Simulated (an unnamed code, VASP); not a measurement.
# Ca3AlN3 (P2_1/c): VASP beside the unnamed code, part 2 of 3

Aim: how closely do two programs agree when they are given the same cell, functional and k mesh? Of the first pair: The structure shown is the start of the unnamed-code relaxation below; VASP solves that cell, so the two are compared at the walk's first step.

VASP 6.6.1 and the unnamed code.

So far: Set-up; the unnamed code: relaxation, PBE.

## (3) VASP: single point, PBE, start cell, pair 1

Level of this step: PBE; plane waves and PAW (Ca_sv, Al, N) (VASP).

The same cell, functional, mesh and smearing now go to VASP, with its own data sets.

Lines of VASP's logs that name or quote its potential files are left out.

File INCAR:

```
SYSTEM = Ca3AlN3
PREC = Accurate
ENCUT = 520
EDIFF = 1E-06
NELM = 120
ISMEAR = -1
SIGMA = 0.01
LREAL = .FALSE.
ALGO = Normal
GGA = PE
NBANDS = 116
LORBIT = 11
LWAVE = .FALSE.
LCHARG = .FALSE.
ISIF = 2
LASPH = .TRUE.
GGA_COMPAT = .FALSE.
EFERMI = MIDGAP
KPAR = 4
```

File POSCAR:

```
Ca3AlN3
1.0
    6.8630660000      0.0000000000      0.0000000000
    0.0000000000      6.1128470000      0.0000000000
   -0.6497130000      0.0000000000      9.7610390000
Ca Al N
12 4 12
Direct
    0.3531740791      0.2825060074      0.8049261969
    0.6468258432      0.7825059256      0.6950737519
    0.6468259209      0.7174939926      0.1950738031
    0.3531741568      0.2174940744      0.3049262481
    0.6272376280      0.2927720913      0.5762132494
    0.3727622943      0.7927721731      0.9237866993
    0.3727623623      0.7072279087      0.4237866481
    0.6272377057      0.2072278269      0.0762133007
    0.9246070891      0.1418026658      0.8502900152
    0.0753928332      0.6418025840      0.6497099335
    0.0753929012      0.8581973342      0.1497098823
    0.9246071668      0.3581974160      0.3502900665
    0.1596734602      0.4096089760      0.0601904162
    0.8403264718      0.9096088942      0.4398096350
    0.8403265398      0.5903910240      0.9398095838
    0.1596735282      0.0903909422      0.5601903650
    0.6613699741      0.0680295123      0.3235963917
    0.3386299482      0.5680294305      0.1764035570
    0.3386298705      0.9319704877      0.6764035058
    0.6613700518      0.4319705695      0.8235964430
    0.2582986891      0.1249947856      0.0294406159
    0.7417013789      0.6249947038      0.4705593329
    0.7417013109      0.8750052144      0.9705593841
    0.2582986114      0.3750052962      0.5294405647
    0.8967162029      0.0384717628      0.6172933025
    0.1032838652      0.5384716810      0.8827066463
    0.1032837875      0.9615282372      0.3827065951
    0.8967161348      0.4615281554      0.1172933537
```

File KPOINTS:

```
Automatic mesh
0
Gamma
4 5 3
0 0 0
```

The projector-augmented-wave data sets are Ca_sv, Al and N (PBE family, release 64).

Command:

```bash
$ mpirun -np 4 vasp_std
```

Numbers of over 12 decimals in the logs are rounded to 6 here.

Log:

```text
[banner, memory and clock lines left out]
running    4 mpi-ranks, on    1 nodes
 distrk:  each k-point on    1 cores,    4 groups
 distr:  one band on    1 cores,    1 groups

 POSCAR found type information on POSCAR CaAlN
 POSCAR found :  3 types and      28 ions
|                                                                             |
|               ----> ADVICE to this user running VASP <----                  |
|                                                                             |
|     You have a (more or less) 'large supercell' and for larger cells it     |
|     might be more efficient to use real-space projection operators.         |
|     Therefore, try LREAL= Auto in the INCAR file.                           |
|     Mind: For very accurate calculation, you might also keep the            |
|     reciprocal projection scheme (i.e. LREAL=.FALSE.).                      |
|                                                                             |

 LDA part: xc-table for (Slater+PW92), standard interpolation
 POSCAR, INCAR and KPOINTS ok, starting setup
 FFT: planning ... GRIDC
 FFT: planning ... GRID_SOFT
 FFT: planning ... GRID
 WAVECAR not read
 entering main loop
       N       E                     dE             d eps       ncg     rms          rms(c)
DAV:   1     0.211907682233E+04    0.21191E+04   -0.94287E+04  4872   0.164E+03
DAV:   2     0.345284671936E+02   -0.20845E+04   -0.20228E+04  5476   0.495E+02
DAV:   3    -0.183777867861E+03   -0.21831E+03   -0.21620E+03  6864   0.137E+02
DAV:   4    -0.195323406307E+03   -0.11546E+02   -0.11503E+02  7488   0.308E+01
DAV:   5    -0.196379374819E+03   -0.10560E+01   -0.10553E+01  7704   0.688E+00    0.321E+01
DAV:   6    -0.166635446262E+03    0.29744E+02   -0.20047E+02  5872   0.287E+01    0.142E+01
DAV:   7    -0.166604425521E+03    0.31021E-01   -0.17912E+01  6320   0.982E+00    0.706E+00
DAV:   8    -0.166439583279E+03    0.16484E+00   -0.18680E+00  6408   0.411E+00    0.180E+00
DAV:   9    -0.166427931698E+03    0.11652E-01   -0.41286E-01  6984   0.145E+00    0.719E-01
DAV:  10    -0.166435294691E+03   -0.73630E-02   -0.53327E-02  7568   0.599E-01    0.405E-01
DAV:  11    -0.166440214716E+03   -0.49200E-02   -0.18989E-02  6456   0.339E-01    0.193E-01
DAV:  12    -0.166440266539E+03   -0.51823E-04   -0.51888E-03  6408   0.188E-01    0.585E-02
DAV:  13    -0.166440401004E+03   -0.13446E-03   -0.16409E-03  6528   0.879E-02    0.474E-02
DAV:  14    -0.166440380843E+03    0.20161E-04   -0.14433E-04  6472   0.365E-02    0.224E-02
DAV:  15    -0.166440381517E+03   -0.67386E-06   -0.66455E-05  6736   0.205E-02    0.510E-03
DAV:  16    -0.166440381807E+03   -0.28933E-06   -0.45663E-06  4632   0.637E-03
   1 F= -.16644038E+03 E0= -.16644038E+03  d E =0.000000E+00
```

Parts of OUTCAR (step 3):

```text
ion  position               nearest neighbor table
   1  0.353  0.283  0.805-  20 2.30  16 2.91  13 3.01   5 3.02   9 3.12
   2  0.647  0.783  0.695-  19 2.30  15 2.91  14 3.01   6 3.02  10 3.12
   3  0.647  0.717  0.195-  18 2.30  14 2.91  15 3.01   7 3.02  11 3.12
   4  0.353  0.217  0.305-  17 2.30  13 2.91  16 3.01   8 3.02  12 3.12
   5  0.627  0.293  0.576-  25 2.43  22 2.43   1 3.02  14 3.11  12 3.13
   6  0.373  0.793  0.924-  26 2.43  21 2.43   2 3.02  13 3.11  11 3.13
   7  0.373  0.707  0.424-  27 2.43  24 2.43   3 3.02  16 3.11  10 3.13
   8  0.627  0.207  0.076-  28 2.43  23 2.43   4 3.02  15 3.11   9 3.13
   9  0.925  0.142  0.850-  25 2.36  23 2.41  15 2.95  13 3.01   1 3.12   8 3.13
  10  0.075  0.642  0.650-  26 2.36  24 2.41  16 2.95  14 3.01   2 3.12   7 3.13
  11  0.075  0.858  0.150-  27 2.36  21 2.41  13 2.95  15 3.01   3 3.12   6 3.13
  12  0.925  0.358  0.350-  28 2.36  22 2.41  14 2.95  16 3.01   4 3.12   5 3.13
  13  0.160  0.410  0.060-  18 1.89  21 1.90  26 1.92  28 1.95  15 2.66   4 2.91  11 2.95   1 3.01
                             9 3.01   6 3.11
  14  0.840  0.910  0.440-  17 1.89  22 1.90  25 1.92  27 1.95  16 2.66   3 2.91  12 2.95   2 3.01
                            10 3.01   5 3.11
  15  0.840  0.590  0.940-  20 1.89  23 1.90  28 1.92  26 1.95  13 2.66   2 2.91   9 2.95   3 3.01
                            11 3.01   8 3.11
  16  0.160  0.090  0.560-  19 1.89  24 1.90  27 1.92  25 1.95  14 2.66   1 2.91  10 2.95   4 3.01
                            12 3.01   7 3.11
  17  0.661  0.068  0.324-  14 1.89   4 2.30
  18  0.339  0.568  0.176-  13 1.89   3 2.30
  19  0.339  0.932  0.676-  16 1.89   2 2.30
  20  0.661  0.432  0.824-  15 1.89   1 2.30
  21  0.258  0.125  0.029-  13 1.90  11 2.41   6 2.43
  22  0.742  0.625  0.471-  14 1.90  12 2.41   5 2.43
  23  0.742  0.875  0.971-  15 1.90   9 2.41   8 2.43
  24  0.258  0.375  0.529-  16 1.90  10 2.41   7 2.43
  25  0.897  0.038  0.617-  14 1.92  16 1.95   9 2.36   5 2.43
  26  0.103  0.538  0.883-  13 1.92  15 1.95  10 2.36   6 2.43
  27  0.103  0.962  0.383-  16 1.92  14 1.95  11 2.36   7 2.43
  28  0.897  0.462  0.117-  15 1.92  13 1.95  12 2.36   8 2.43

  LATTYP: Found a simple monoclinic cell.
 ALAT       =     6.8630660000
 B/A-ratio  =     0.8906874857
 C/A-ratio  =     1.4254034798
 COS(beta)  =    -0.0664149066

 Subroutine GETGRP returns: Found  4 space group operations
 (whereof  2 operations were pure point group operations)

The static configuration has the point symmetry S_2 .
 The point group associated with its full space group is C_2h.

 Found     21 irreducible k-points:

   k-points           NKPTS =     21   k-points in BZ     NKDIM =     21   number of bands    NBANDS=    116

   dimension x,y,z NGX =    54 NGY =   48 NGZ =   80
   dimension x,y,z NGXF=   108 NGYF=   96 NGZF=  160

   ENCUT  =  520.0 eV  38.22 Ry    6.18 a.u.  12.76 11.37 18.19*2*pi/ulx,y,z

   NELECT =     192.0000    total number of electrons

 k-points in reciprocal lattice and weights: Automatic mesh
   0.00000000  0.00000000  0.00000000       0.017
   0.25000000  0.00000000  0.00000000       0.033
   0.50000000  0.00000000  0.00000000       0.017
   0.00000000  0.20000000  0.00000000       0.033
   0.25000000  0.20000000  0.00000000       0.067
   0.50000000  0.20000000  0.00000000       0.033
   0.00000000  0.40000000  0.00000000       0.033
   0.25000000  0.40000000  0.00000000       0.067
   0.50000000  0.40000000  0.00000000       0.033
[...]
0.50000000  0.40000000  0.33333333       0.067
  -0.25000000  0.40000000  0.33333333       0.067

 average (electrostatic) potential at core
       1 -43.7234       2 -43.7234       3 -43.7235       4 -43.7235       5 -43.9778
       6 -43.9778       7 -43.9778       8 -43.9778       9 -43.8909      10 -43.8909
      11 -43.8909      12 -43.8909      13 -73.9974      14 -73.9974      15 -73.9974
      16 -73.9974      17 -62.2367      18 -62.2367      19 -62.2367      20 -62.2367
      21 -62.2784      22 -62.2784      23 -62.2783      24 -62.2784      25 -62.4195
      26 -62.4195      27 -62.4195      28 -62.4195

 E-fermi :   5.1578

 k-point     1 :       0.0000    0.0000    0.0000
  band No.  band energies     occupation
    ...
     92       3.4976      2.00000
     93       3.6275      2.00000
     94       3.6728      2.00000
     95       3.6734      2.00000
     96       3.7619      2.00000
     97       6.4417      0.00000
     98       6.7731      0.00000
     99       7.3035      0.00000
    100       7.4393      0.00000
    101       7.5364      0.00000
    ...

 k-point     2 :       0.2500    0.0000    0.0000
  band No.  band energies     occupation
    ...
     92       3.5892      2.00000
     93       3.5975      2.00000
     94       3.6850      2.00000
     95       3.7177      2.00000
     96       3.7657      2.00000
     97       6.8095      0.00000
     98       6.9493      0.00000
     99       7.2795      0.00000
    100       7.3821      0.00000
    101       7.4920      0.00000
    ...

 k-point     3 :       0.5000    0.0000    0.0000
  band No.  band energies     occupation
    ...
     92       3.5721      2.00000
     93       3.6306      2.00000
     94       3.7481      2.00000
     95       3.7514      2.00000
     96       3.7565      2.00000
     97       7.1233      0.00000
     98       7.1429      0.00000
     99       7.2588      0.00000
    100       7.3017      0.00000
    101       7.3082      0.00000
    ...

  Total        5.1416364      4.5542889      4.9260270      0.0000000      0.0000000      0.2452667
  in kB       20.1165819     17.8185931     19.2730134      0.0000000      0.0000000      0.9596027
  external PRESSURE =      19.0693962 kB  Pullay stress =       0.0000000 kB

  energy-cutoff  :      520.00
  volume of cell :      409.50
      direct lattice vectors                 reciprocal lattice vectors
     6.863066000  0.000000000  0.000000000     0.145707472  0.000000000  0.009698562
     0.000000000  6.112847000  0.000000000     0.000000000  0.163589895  0.000000000
    -0.649713000  0.000000000  9.761039000     0.000000000  0.000000000  0.102448110

 POSITION                                       TOTAL-FORCE (eV/Angst)
 -----------------------------------------------------------------------------------
      1.90089      1.72692      7.85692         0.021325      0.022240      0.012970
      3.98761      4.78334      6.78464        -0.021325      0.022240     -0.012970
      4.31247      4.38593      1.90412        -0.021325     -0.022240     -0.012970
      2.22574      1.32951      2.97640         0.021325     -0.022240      0.012970
      3.93040      1.78967      5.62444         0.037887      0.026299     -0.017079
      1.95810      4.84610      9.01712        -0.037887      0.026299      0.017079
      2.28295      4.32318      4.13660        -0.037887     -0.026299      0.017079
      4.25526      1.26675      0.74392         0.037887     -0.026299     -0.017079
      5.79319      0.86682      8.29971        -0.016810     -0.039648     -0.014151
      0.09530      3.92324      6.34184         0.016810     -0.039648      0.014151
      0.42016      5.24603      1.46132         0.016810      0.039648      0.014151
      6.11805      2.18961      3.41920        -0.016810      0.039648     -0.014151
      1.05674      2.50388      0.58752         0.018465     -0.042248      0.039624
      5.48147      5.56030      4.29300        -0.018465     -0.042248     -0.039624
      5.15661      3.60897      9.17352        -0.018465      0.042248     -0.039624
      0.73189      0.55255      5.46804         0.018465      0.042248      0.039624
      4.32878      0.41585      3.15864        -0.135383      0.115885     -0.127258
      2.20943      3.47228      1.72188         0.135383      0.115885      0.127258
      1.88457      5.69699      6.60240         0.135383     -0.115885      0.127258
      4.00393      2.64057      8.03916        -0.135383     -0.115885     -0.127258
      1.75359      0.76407      0.28737         0.074350     -0.204244     -0.053594
      4.78462      3.82050      4.59315        -0.074350     -0.204244      0.053594
      4.45976      5.34877      9.47367        -0.074350      0.204244      0.053594
      1.42874      2.29235      5.16789         0.074350      0.204244     -0.053594
      5.75316      0.23517      6.02542        -0.127666      0.050152      0.200549
      0.13534      3.29159      8.61613         0.127666      0.050152     -0.200549
      0.46019      5.87768      3.73561         0.127666     -0.050152     -0.200549
      6.07801      2.82125      1.14490        -0.127666     -0.050152      0.200549
 -----------------------------------------------------------------------------------
    total drift:                               -0.001650     -0.006280      0.007883

  FREE ENERGIE OF THE ION-ELECTRON SYSTEM (eV)
  ---------------------------------------------------
  free  energy   TOTEN  =      -166.4403818067 eV

  energy  without entropy=     -166.4403818067  energy(sigma->0) =     -166.44038181

 total charge
# of ion       s       p       d       tot
------------------------------------------
    1        2.058   5.872   0.358   8.288
    2        2.058   5.872   0.358   8.288
    3        2.058   5.872   0.358   8.288
    4        2.058   5.872   0.358   8.288
    5        2.049   5.866   0.308   8.223
    6        2.049   5.866   0.308   8.223
    7        2.049   5.866   0.308   8.223
    8        2.049   5.866   0.308   8.223
    9        2.050   5.864   0.322   8.236
   10        2.050   5.864   0.322   8.236
   11        2.050   5.864   0.322   8.236
   12        2.050   5.864   0.322   8.236
   13        0.374   0.456   0.000   0.830
   14        0.374   0.456   0.000   0.830
   15        0.374   0.456   0.000   0.830
   16        0.374   0.456   0.000   0.830
   17        1.238   2.420   0.000   3.658
   18        1.238   2.420   0.000   3.658
   19        1.238   2.420   0.000   3.658
   20        1.238   2.420   0.000   3.658
   21        1.234   2.422   0.000   3.655
   22        1.234   2.422   0.000   3.655
   23        1.234   2.422   0.000   3.655
   24        1.234   2.422   0.000   3.655
   25        1.235   2.487   0.000   3.722
   26        1.235   2.487   0.000   3.722
   27        1.235   2.487   0.000   3.722
   28        1.235   2.487   0.000   3.722
--------------------------------------------------
tot         40.949 101.545   3.952 146.446

[... 3 further parts left out ...]
```

The run ends at a pressure of 1.91 GPa, with forces up to 0.24 eV/Å.

## (4) Side by side

Known differences besides the potentials themselves: the cutoff is 420 eV in the unnamed code and 520 eV in VASP. Total energies have different zeros and are not compared.

Forces on 7 of the 28 atoms, those with the largest forces and the largest differences (eV/Å; atoms numbered as in POSCAR):

```csv
atom,"unnamed code x, y, z","VASP x, y, z"
N18,"0.162, 0.134, 0.149","0.135, 0.116, 0.127"
N19,"0.162, -0.134, 0.149","0.135, -0.116, 0.127"
N20,"-0.162, -0.134, -0.149","-0.135, -0.116, -0.127"
N25,"-0.160, 0.055, 0.237","-0.128, 0.050, 0.201"
N26,"0.160, 0.055, -0.237","0.128, 0.050, -0.201"
N27,"0.160, -0.055, -0.237","0.128, -0.050, -0.201"
N28,"-0.160, -0.055, 0.237","-0.128, -0.050, 0.201"
```

The forces differ by 16 meV/Å r.m.s., which is 18.2 % of the r.m.s. force of 0.089 eV/Å (both taken over all components).

## (5) the unnamed code: relaxation, PBE

This run makes the geometry at which the two programs are then compared. The cell compared in this pair holds 415.73 Å³, against 409.50 Å³ for the pair before.

The structure compared here is the end of the unnamed-code relaxation.

This is the run of step 2 again, met here at its other cell.

(Part 2 of 3 ends here.)

[Lines on the potential files, build, host, timing and source positions are cut from VASP's logs without a mark.]

[Logs are printed without paths, hosts, clocks, repeated set-up lines and the standing remarks that a program may print on its own settings, such as how far it seeks lower states.]

[Hosts, paths, dates, database ids (printed as entryN), source tags and the programs' standing remarks are cut or masked in the printed files.]

[VASP runs that did not converge can be left out without a line of their own.]
